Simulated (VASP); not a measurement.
# CsH3O2 (I4_1/amd) in VASP: further runs

The runs below take CsH3O2 through single point, with r2SCAN.

All numbers are computed with VASP 6.6.1; they aren't measurements. Logs are shortened: lines on timing, memory, paths and dates and some standing lists are left out, and cuts for length are marked.

### Step 1. The cell of the first run

It takes space group I4_1/amd (No. 141, tetragonal). Conventional cell: a = 4.311 Å, b = 4.311 Å, c = 14.311 Å, α = 90.00°, β = 90.00°, γ = 90.00°. Within 4.0 Å of Cs (site symmetry -4m2) lie 12 H at 3.00 to 3.05 Å and 12 O at 3.20 to 3.28 Å. H (site symmetry -4m2) has 2 O at 1.22 Å within 1.6 Å. Within 1.6 Å of H (site symmetry 2/m) lie 2 O at 1.22 Å. Within 1.6 Å of O (site symmetry 2mm) lie 3 H at 1.22 Å.

### Step 2. Single point, r2SCAN

The input, POSCAR:

```
CsH3O2
1.0
   -2.1557163700      2.1557163700      7.1556855100
    2.1557163700     -2.1557163700      7.1556855100
    2.1557163700      2.1557163700     -7.1556855100
Cs H O
2 6 4
Direct
    0.7500000000      0.2500000000      0.5000000000
    0.0000000000      0.0000000000      0.0000000000
    0.5000000000      0.5000000000      0.0000000000
    0.2500000000      0.7500000000      0.5000000000
    0.3750000000      0.6250000000      0.7500000000
    0.3750000000      0.1250000000      0.7500000000
    0.8750000000      0.6250000000      0.2500000000
    0.3750000000      0.6250000000      0.2500000000
    0.5850041100      0.5850041100      0.0000000000
    0.3350041100      0.8350041100      0.5000000000
    0.1649958900      0.6649958900      0.5000000000
    0.4149958900      0.4149958900      0.0000000000
```

The input, INCAR.step1:

```
SYSTEM = CsH3O2
  PREC = Accurate
  ENCUT = 520
  ISMEAR = -1
  SIGMA = 0.02
  LREAL = .FALSE.
  LASPH = .TRUE.
  NELM = 60
  NBANDS = 36
  GGA = PE
  ALGO = Normal
  EDIFF = 1E-4
  LWAVE = .TRUE.
  LCHARG = .FALSE.
```

The input, INCAR.step2:

```
SYSTEM = CsH3O2
  PREC = Accurate
  ENCUT = 520
  EDIFF = 1E-6
  ISMEAR = -1
  SIGMA = 0.02
  LREAL = .FALSE.
  LASPH = .TRUE.
  NELM = 60
  ALGO = Normal
  ISIF = 2
  LWAVE = .FALSE.
  LCHARG = .TRUE.
  METAGGA = R2SCAN
  LMIXTAU = .TRUE.
  LELF = .TRUE.
  LVHAR = .TRUE.
  NBANDS = 36
  ISTART = 1
```

The input, KPOINTS:

```
Automatic mesh
0
G
  8 8 8
  0 0 0
```

Potentials or basis: VASP PAW PBE potentials, release 64 (Cs_sv, H, O).

Started as:

```sh
$ cat potpaw_PBE.64/Cs_sv/POTCAR potpaw_PBE.64/H/POTCAR potpaw_PBE.64/O/POTCAR > POTCAR
$ cp INCAR.step1 INCAR
$ mpirun -np 1 vasp_std > vasp.out
$ cp INCAR.step2 INCAR
$ mpirun -np 1 vasp_std > vasp.out
```

OUTCAR:

```text
SYSTEM = CsH3O2
   PREC = Accurate
   ENCUT = 520
   EDIFF = 1E-6
   ISMEAR = -1
   LREAL = .FALSE.
   LASPH = .TRUE.
   NELM = 60
   ISIF = 2
   METAGGA = R2SCAN
   ISTART = 1

 ion  position               nearest neighbor table
   1  0.750  0.250  0.500-
   2  0.000  0.000  0.000-
   3  0.500  0.500  0.000-   9 1.22  12 1.22
   4  0.250  0.750  0.500-  10 1.22  11 1.22
   5  0.375  0.625  0.750-   9 1.22  11 1.22
   6  0.375  0.125  0.750-  10 1.22  12 1.22
   7  0.875  0.625  0.250-   9 1.22  11 1.22
   8  0.375  0.625  0.250-  10 1.22  12 1.22
   9  0.585  0.585  0.000-   3 1.22   5 1.22   7 1.22
  10  0.335  0.835  0.500-   4 1.22   6 1.22   8 1.22
  11  0.165  0.665  0.500-   4 1.22   5 1.22   7 1.22
  12  0.415  0.415  0.000-   3 1.22   6 1.22   8 1.22

  LATTYP: Found a body centered tetragonal cell.
 ALAT       =     4.3114327400
 C/A-ratio  =     3.3194002744

  Lattice vectors:

 A1 = (  -2.1557163700,   2.1557163700,   7.1556855100)
 A2 = (   2.1557163700,  -2.1557163700,   7.1556855100)
 A3 = (   2.1557163700,   2.1557163700,  -7.1556855100)

Analysis of symmetry for initial positions (statically):
=====================================================================
 Subroutine PRICEL returns:
 Original cell was already a primitive cell.

 Routine SETGRP: Setting up the symmetry group for a
 body centered tetragonal supercell.

 Subroutine GETGRP returns: Found 16 space group operations
 (whereof  8 operations were pure point group operations)
 out of a pool of 16 trial point group operations.

The static configuration has the point symmetry D_2d.
 The point group associated with its full space group is D_4h.

Analysis of symmetry for dynamics (positions and initial velocities):
=====================================================================
 Subroutine PRICEL returns:
 Original cell was already a primitive cell.

 Routine SETGRP: Setting up the symmetry group for a
 body centered tetragonal supercell.

 Subroutine GETGRP returns: Found 16 space group operations
 (whereof  8 operations were pure point group operations)
 out of a pool of 16 trial point group operations.

The dynamic configuration has the point symmetry D_2d.
 The point group associated with its full space group is D_4h.

 Subroutine INISYM returns: Found 16 space group operations
 (whereof  8 operations are pure point group operations),
 and found     1 'primitive' translations

----------------------------------------------------------------------------------------

                                     Primitive cell

  volume of cell :     133.0131

  direct lattice vectors                    reciprocal lattice vectors
    -2.155716370  2.155716370  7.155685510     0.000000000  0.231941459  0.069874507
     2.155716370 -2.155716370  7.155685510     0.231941459  0.000000000  0.069874507
     2.155716370  2.155716370 -7.155685510     0.231941459  0.231941459  0.000000000

  length of vectors
     7.778049965  7.778049965  7.778049965     0.242238080  0.242238080  0.328014757

  position of ions in fractional coordinates (direct lattice)
     0.750000000  0.250000000  0.500000000
     0.000000000  0.000000000  0.000000000
     0.500000000  0.500000000  0.000000000
     0.250000000  0.750000000  0.500000000
     0.375000000  0.625000000  0.750000000
     0.375000000  0.125000000  0.750000000
     0.875000000  0.625000000  0.250000000
     0.375000000  0.625000000  0.250000000
     0.585004110  0.585004110  0.000000000
     0.335004110  0.835004110  0.500000000
     0.164995890  0.664995890  0.500000000
     0.414995890  0.414995890  0.000000000

  ion indices of the primitive-cell ions
   primitive index   ion index
                 1           1
                 2           2
                 3           3
                 4           4
                 5           5
                 6           6
                 7           7
                 8           8
                 9           9
                10          10
                11          11
                12          12

----------------------------------------------------------------------------------------

 KPOINTS: Automatic mesh

Automatic generation of k-mesh.
 Grid dimensions read from file:
 generate k-points for:    8    8    8

 Generating k-lattice:

  Cartesian coordinates                     Fractional coordinates (reciprocal lattice)
     0.000000000  0.028992682  0.008734313     0.125000000  0.000000000  0.000000000
     0.028992682  0.000000000  0.008734313     0.000000000  0.125000000  0.000000000
     0.028992682  0.028992682  0.000000000     0.000000000  0.000000000  0.125000000

  Length of vectors
     0.030279760  0.030279760  0.041001845

  Shift w.r.t. Gamma in fractional coordinates (k-lattice)
     0.000000000  0.000000000  0.000000000

 Subroutine IBZKPT returns following result:
 ===========================================

 Found     59 irreducible k-points:

 Following reciprocal coordinates:
            Coordinates               Weight
  0.000000  0.000000  0.000000      1.000000
  0.125000  0.000000  0.000000      8.000000
  0.250000  0.000000  0.000000      8.000000
  0.375000  0.000000 -0.000000      8.000000
  0.500000  0.000000  0.000000      4.000000
  0.125000  0.125000  0.000000      8.000000
[... 16 lines left out ...]
  0.250000  0.125000  0.125000     16.000000
  0.375000  0.125000  0.125000      8.000000
 [... further k-points ...]
   k-points           NKPTS =     59   k-points in BZ     NKDIM =     59   number of bands    NBANDS=     36
   number of dos      NEDOS =    301   number of ions     NIONS =     12
   total plane-waves  NPLWV = 216000
   dimension x,y,z NGX =    60 NGY =   60 NGZ =   60
   dimension x,y,z NGXF=   120 NGYF=  120 NGZF=  120
   ions per type =               2   6   4
   NGX,Y,Z   is equivalent  to a cutoff of  12.82, 12.82, 12.82 a.u.
   NGXF,Y,Z  is equivalent  to a cutoff of  25.65, 25.65, 25.65 a.u.
 SYSTEM =  CsH3O2
   PREC   = accura    normal or accurate (medium, high low for compatibility)
   ISTART =      1    job   : 0-new  1-cont  2-samecut
   ICHARG =      0    charge: 1-file 2-atom 10-const
   ISPIN  =      1    spin polarized calculation?
   LNONCOLLINEAR =      F non collinear calculations
   LSORBIT =      F    spin-orbit coupling
   LASPH  =      T    aspherical Exc in radial PAW
   ENCUT  =  520.0 eV  38.22 Ry    6.18 a.u.  14.46 14.46 14.46*2*pi/ulx,y,z
   NELM   =     60;   NELMIN=  2; NELMDL=  0     # of ELM steps
   EDIFF  = 0.1E-05   stopping-criterion for ELM
   LREAL  =      F    real-space projection
   EDIFFG = 0.1E-04   stopping-criterion for IOM
   NSW    =      0    number of steps for IOM
   IBRION =     -1    ionic relax: 0-MD 1-quasi-New 2-CG
   NFREE  =      0    steps in history (QN), initial steepest desc. (CG)
   ISIF   =      2    stress and relaxation
   ISYM   =      2    0-nonsym 1-usesym 2-fastsym
   POTIM  = 0.5000    time-step for ionic-motion
   TEBEG  =    0.0;   TEEND  =   0.0 temperature during run
   PSTRESS=    0.0 pullay stress
   NELECT =      48.0000    total number of electrons
   NUPDOWN=      -1.0000    fix difference up-down
   EMIN   =  10.00;   EMAX   =-10.00  energy-range for DOS
   EFERMI =   0.00;   METHOD = LEGACY
   ISMEAR =    -1;   SIGMA  =   0.02  broadening in eV -4-tet -1-fermi 0-gaus
   EFERMI_NEDOS =   21; number of points for ismear=-14 and -15
   IALGO  =     38    algorithm
   IMIX   =      4    mixing-type and parameters
     AMIX     =   0.40;   BMIX     =  1.00
     AMIX_MAG =   1.60;   BMIX_MAG =  1.00
  volume/ion in A,a.u.               =      11.08        74.80
  Fermi-wavevector in a.u.,A,eV,Ry     =   1.165531  2.202534 18.482998  1.358462
  Thomas-Fermi vector in A             =   2.302055
   LORBIT       =      0    0 simple, 1 ext, 2 COOP (PROOUT), +10 PAW based schemes
   METAGGA = R2SCAN    functional components
   LHFCALC =     F    Hartree Fock is set to
   AEXX    =    0.0000 exact exchange contribution
   IVDW    =     0    specifies the selected vdW correction
   LEPSILON=     F    determine dielectric tensor
   LRPA    =     F    only Hartree local field effects (RPA)
 non-spin polarized calculation
  energy-cutoff  :      520.00
  volume of cell :      133.01
 maximum number of plane-waves:      3614
 NGX is ok and might be reduce to    60
   NGX = 29   NGY = 29   NGZ = 29

 number of electron      47.9999996 magnetization

 Free energy of the ion-electron system (eV)
  ---------------------------------------------------
  ext. energy  EPLUGINS =         0.00000000
  ---------------------------------------------------
  free energy    TOTEN  =      -109.24281360 eV

  energy without entropy =     -109.24281360  energy(sigma->0) =     -109.24281360

 E-fermi :   0.9280     XC(G=0):  -9.8305

 val. band max:        0.4225044720   @ k =  -0.3750   0.3750   0.0000
 cond. band min:       5.7773218052   @ k =   0.5000   0.5000   0.5000
 fundamental gap:      5.3548173331
 Fermi energy:         0.9279635180

 k-point     1 :       0.0000    0.0000    0.0000
  band No.  band energies     occupation
      1     -20.4023      2.00000
      2     -19.9520      2.00000
      3     -18.9465      2.00000
      4     -18.4762      2.00000
      5     -17.4103      2.00000
      6     -16.0129      2.00000
[... 28 lines left out ...]
     35      10.8200      0.00000
     36      11.1626      0.00000

 k-point     2 :       0.1250    0.0000    0.0000
  band No.  band energies     occupation
      1     -20.3571      2.00000
      2     -19.9483      2.00000
      3     -18.9594      2.00000
      4     -18.4504      2.00000
      5     -17.4416      2.00000
      6     -16.0855      2.00000
[... 28 lines left out ...]
     35      10.9119      0.00000
     36      11.9484      0.00000
[... 817 lines left out ...]
     35      11.1067      0.00000
     36      12.2402      0.00000

 k-point    24 :       0.3750    0.1250    0.1250
  band No.  band energies     occupation
      1     -19.9625      2.00000
      2     -19.9159      2.00000
      3     -18.9165      2.00000
      4     -18.2473      2.00000
      5     -17.6801      2.00000
      6     -16.8182      2.00000
[... 28 lines left out ...]
     35      12.0634      0.00000
     36      12.1211      0.00000

 [... further k-points ...]
[... 5 lines left out ...]
  --------------------------------------------------------------------------------------
  -------------------------------------------------------------------------------------
  Total        0.1245016      0.1245016      0.2555758      0.0000000      0.0000000      0.0000000
  in kB        1.4996544      1.4996544      3.0784766      0.0000000      0.0000000      0.0000000
  external PRESSURE =       2.0259284 kB  Pullay stress =       0.0000000 kB

 VOLUME and BASIS-vectors are now :
 -----------------------------------------------------------------------------
  energy-cutoff  :      520.00
  volume of cell :      133.01
      direct lattice vectors                 reciprocal lattice vectors
    -2.155716370  2.155716370  7.155685510     0.000000000  0.231941459  0.069874507
     2.155716370 -2.155716370  7.155685510     0.231941459  0.000000000  0.069874507
     2.155716370  2.155716370 -7.155685510     0.231941459  0.231941459  0.000000000

 POSITION                                       TOTAL-FORCE (eV/Angst)
 -----------------------------------------------------------------------------------
      0.00000      2.15572      3.57784        -0.000000     -0.000000     -0.000000
      0.00000      0.00000      0.00000        -0.000000     -0.000000      0.000000
      0.00000      0.00000      7.15569        -0.000000     -0.000000     -0.000000
      2.15572      0.00000      3.57784        -0.000000     -0.000000     -0.000000
      2.15572      1.07786      1.78892        -0.000000     -0.000000     -0.000000
      1.07786      2.15572     -1.78892        -0.000000     -0.000000      0.000000
      0.00000      1.07786      8.94461        -0.000000     -0.000000      0.000000
      1.07786     -0.00000      5.36676        -0.000000     -0.000000      0.000000
      0.00000      0.00000      8.37221        -0.000000      0.000000      0.010128
      2.15572      0.00000      4.79437         0.000000     -0.000000      0.010128
      2.15572      0.00000      2.36132         0.000000     -0.000000     -0.010128
      0.00000      0.00000      5.93916        -0.000000      0.000000     -0.010128
 -----------------------------------------------------------------------------------
    total drift:                                0.000000      0.000000     -0.000000

  FREE ENERGIE OF THE ION-ELECTRON SYSTEM (eV)
  ---------------------------------------------------
  free  energy   TOTEN  =      -109.2428136042 eV

  energy  without entropy=     -109.2428136042  energy(sigma->0) =     -109.24281360
```

Run time: 29 min. Hardware: 1 thread of Intel Xeon 6975P-C (Granite Rapids), shared host; peak memory 0.65 GiB.

Results:

| Property | Result |
| --- | --- |
| Free energy | -109.2428 eV |
| Pressure | 0.2 GPa |
| Largest force | 0.010 eV/Å |
| Band gap on the k mesh | 5.35 eV (least direct gap 5.43 eV) |

Forces in eV/Å, atoms in the order of the input:
```
Cs   0.000  0.000  0.000
Cs   0.000  0.000  0.000
H    0.000  0.000  0.000
H    0.000  0.000  0.000
H    0.000  0.000  0.000
H    0.000  0.000  0.000
H    0.000  0.000  0.000
H    0.000  0.000  0.000
O    0.000  0.000  0.010
O    0.000  0.000  0.010
O    0.000  0.000 -0.010
O    0.000  0.000 -0.010
```

Caveat: the PAW data sets were made with another functional, which shifts forces and pressure a little; spin-orbit coupling is left out, which moves the levels of the heavy elements. A k mesh can miss the band edges.

### Step 3. Single point, r2SCAN

This run uses another cell than the first one, of 11.31 Å³/atom.

POSCAR, as its differences from that of step 2:

```diff
@@ -2,5 +2,5 @@
 1.0
-   -2.1557163700      2.1557163700      7.1556855100
-    2.1557163700     -2.1557163700      7.1556855100
-    2.1557163700      2.1557163700     -7.1556855100
+   -2.1699930600      2.1699930600      7.2030755400
+    2.1699930600     -2.1699930600      7.2030755400
+    2.1699930600      2.1699930600     -7.2030755400
 Cs H O
```

The input, INCAR.step1:

```
SYSTEM = CsH3O2
PREC = Accurate
ENCUT = 520
ISMEAR = -1
SIGMA = 0.02
LREAL = .False.
LASPH = .True.
NELM = 100
NBANDS = 36
GGA = PE
ALGO = Normal
EDIFF = 1E-4
LWAVE = .True.
LCHARG = .False.
```

The input, INCAR.step2:

```
SYSTEM = CsH3O2
PREC = Accurate
ENCUT = 520
EDIFF = 1E-6
ISMEAR = -1
SIGMA = 0.02
LREAL = .False.
LASPH = .True.
NELM = 100
ALGO = Normal
ISIF = 2
LWAVE = .False.
LCHARG = .True.
METAGGA = R2SCAN
LMIXTAU = .True.
LELF = .True.
LVHAR = .True.
NBANDS = 36
ISTART = 1
```

The input, KPOINTS:

```
Automatic mesh
0
Gamma
  8 8 8
  0 0 0
```

Potentials or basis: VASP PAW PBE potentials, release 64 (Cs_sv, H, O).

Started as:

```sh
$ cat potpaw_PBE.64/Cs_sv/POTCAR potpaw_PBE.64/H/POTCAR potpaw_PBE.64/O/POTCAR > POTCAR
$ cp INCAR.step1 INCAR
$ mpirun -np 1 vasp_std > vasp.out
$ cp INCAR.step2 INCAR
$ mpirun -np 1 vasp_std > vasp.out
```

Wall time 25 min (1 thread of Intel Xeon 6975P-C (Granite Rapids), shared host); peak memory 0.67 GiB.

Results (log left out):

* Free energy: -109.2377 eV
* Pressure: -1.3 GPa
* Band gap on the k mesh: 5.37 eV (least direct gap 5.44 eV)

Stress tensor (GPa, compression positive):
```
-1.13  0.00  0.00
 0.00 -1.13  0.00
 0.00  0.00 -1.58
```

Levels at points of the mesh, in eV from the valence-band top:
```tsv
k point	band 21	band 22	band 23	band 24	band 25	band 26	band 27	band 28
(0.00, 0.00, 0.00)	-0.42	-0.42	-0.36	-0.36	5.44	5.96	6.11	6.61
(0.50, 0.00, 0.00)	-0.88	-0.57	-0.49	-0.35	6.38	6.59	6.88	7.36
(0.50, 0.50, 0.00)	-0.89	-0.89	-0.11	-0.11	7.30	7.30	7.87	7.87
(0.50, 0.50, 0.50)	-0.72	-0.72	-0.07	-0.07	5.37	5.37	6.76	6.76
```

Caveat: the PAW data sets were made with another functional, which shifts forces and pressure a little; spin-orbit coupling is left out, which moves the levels of the heavy elements.
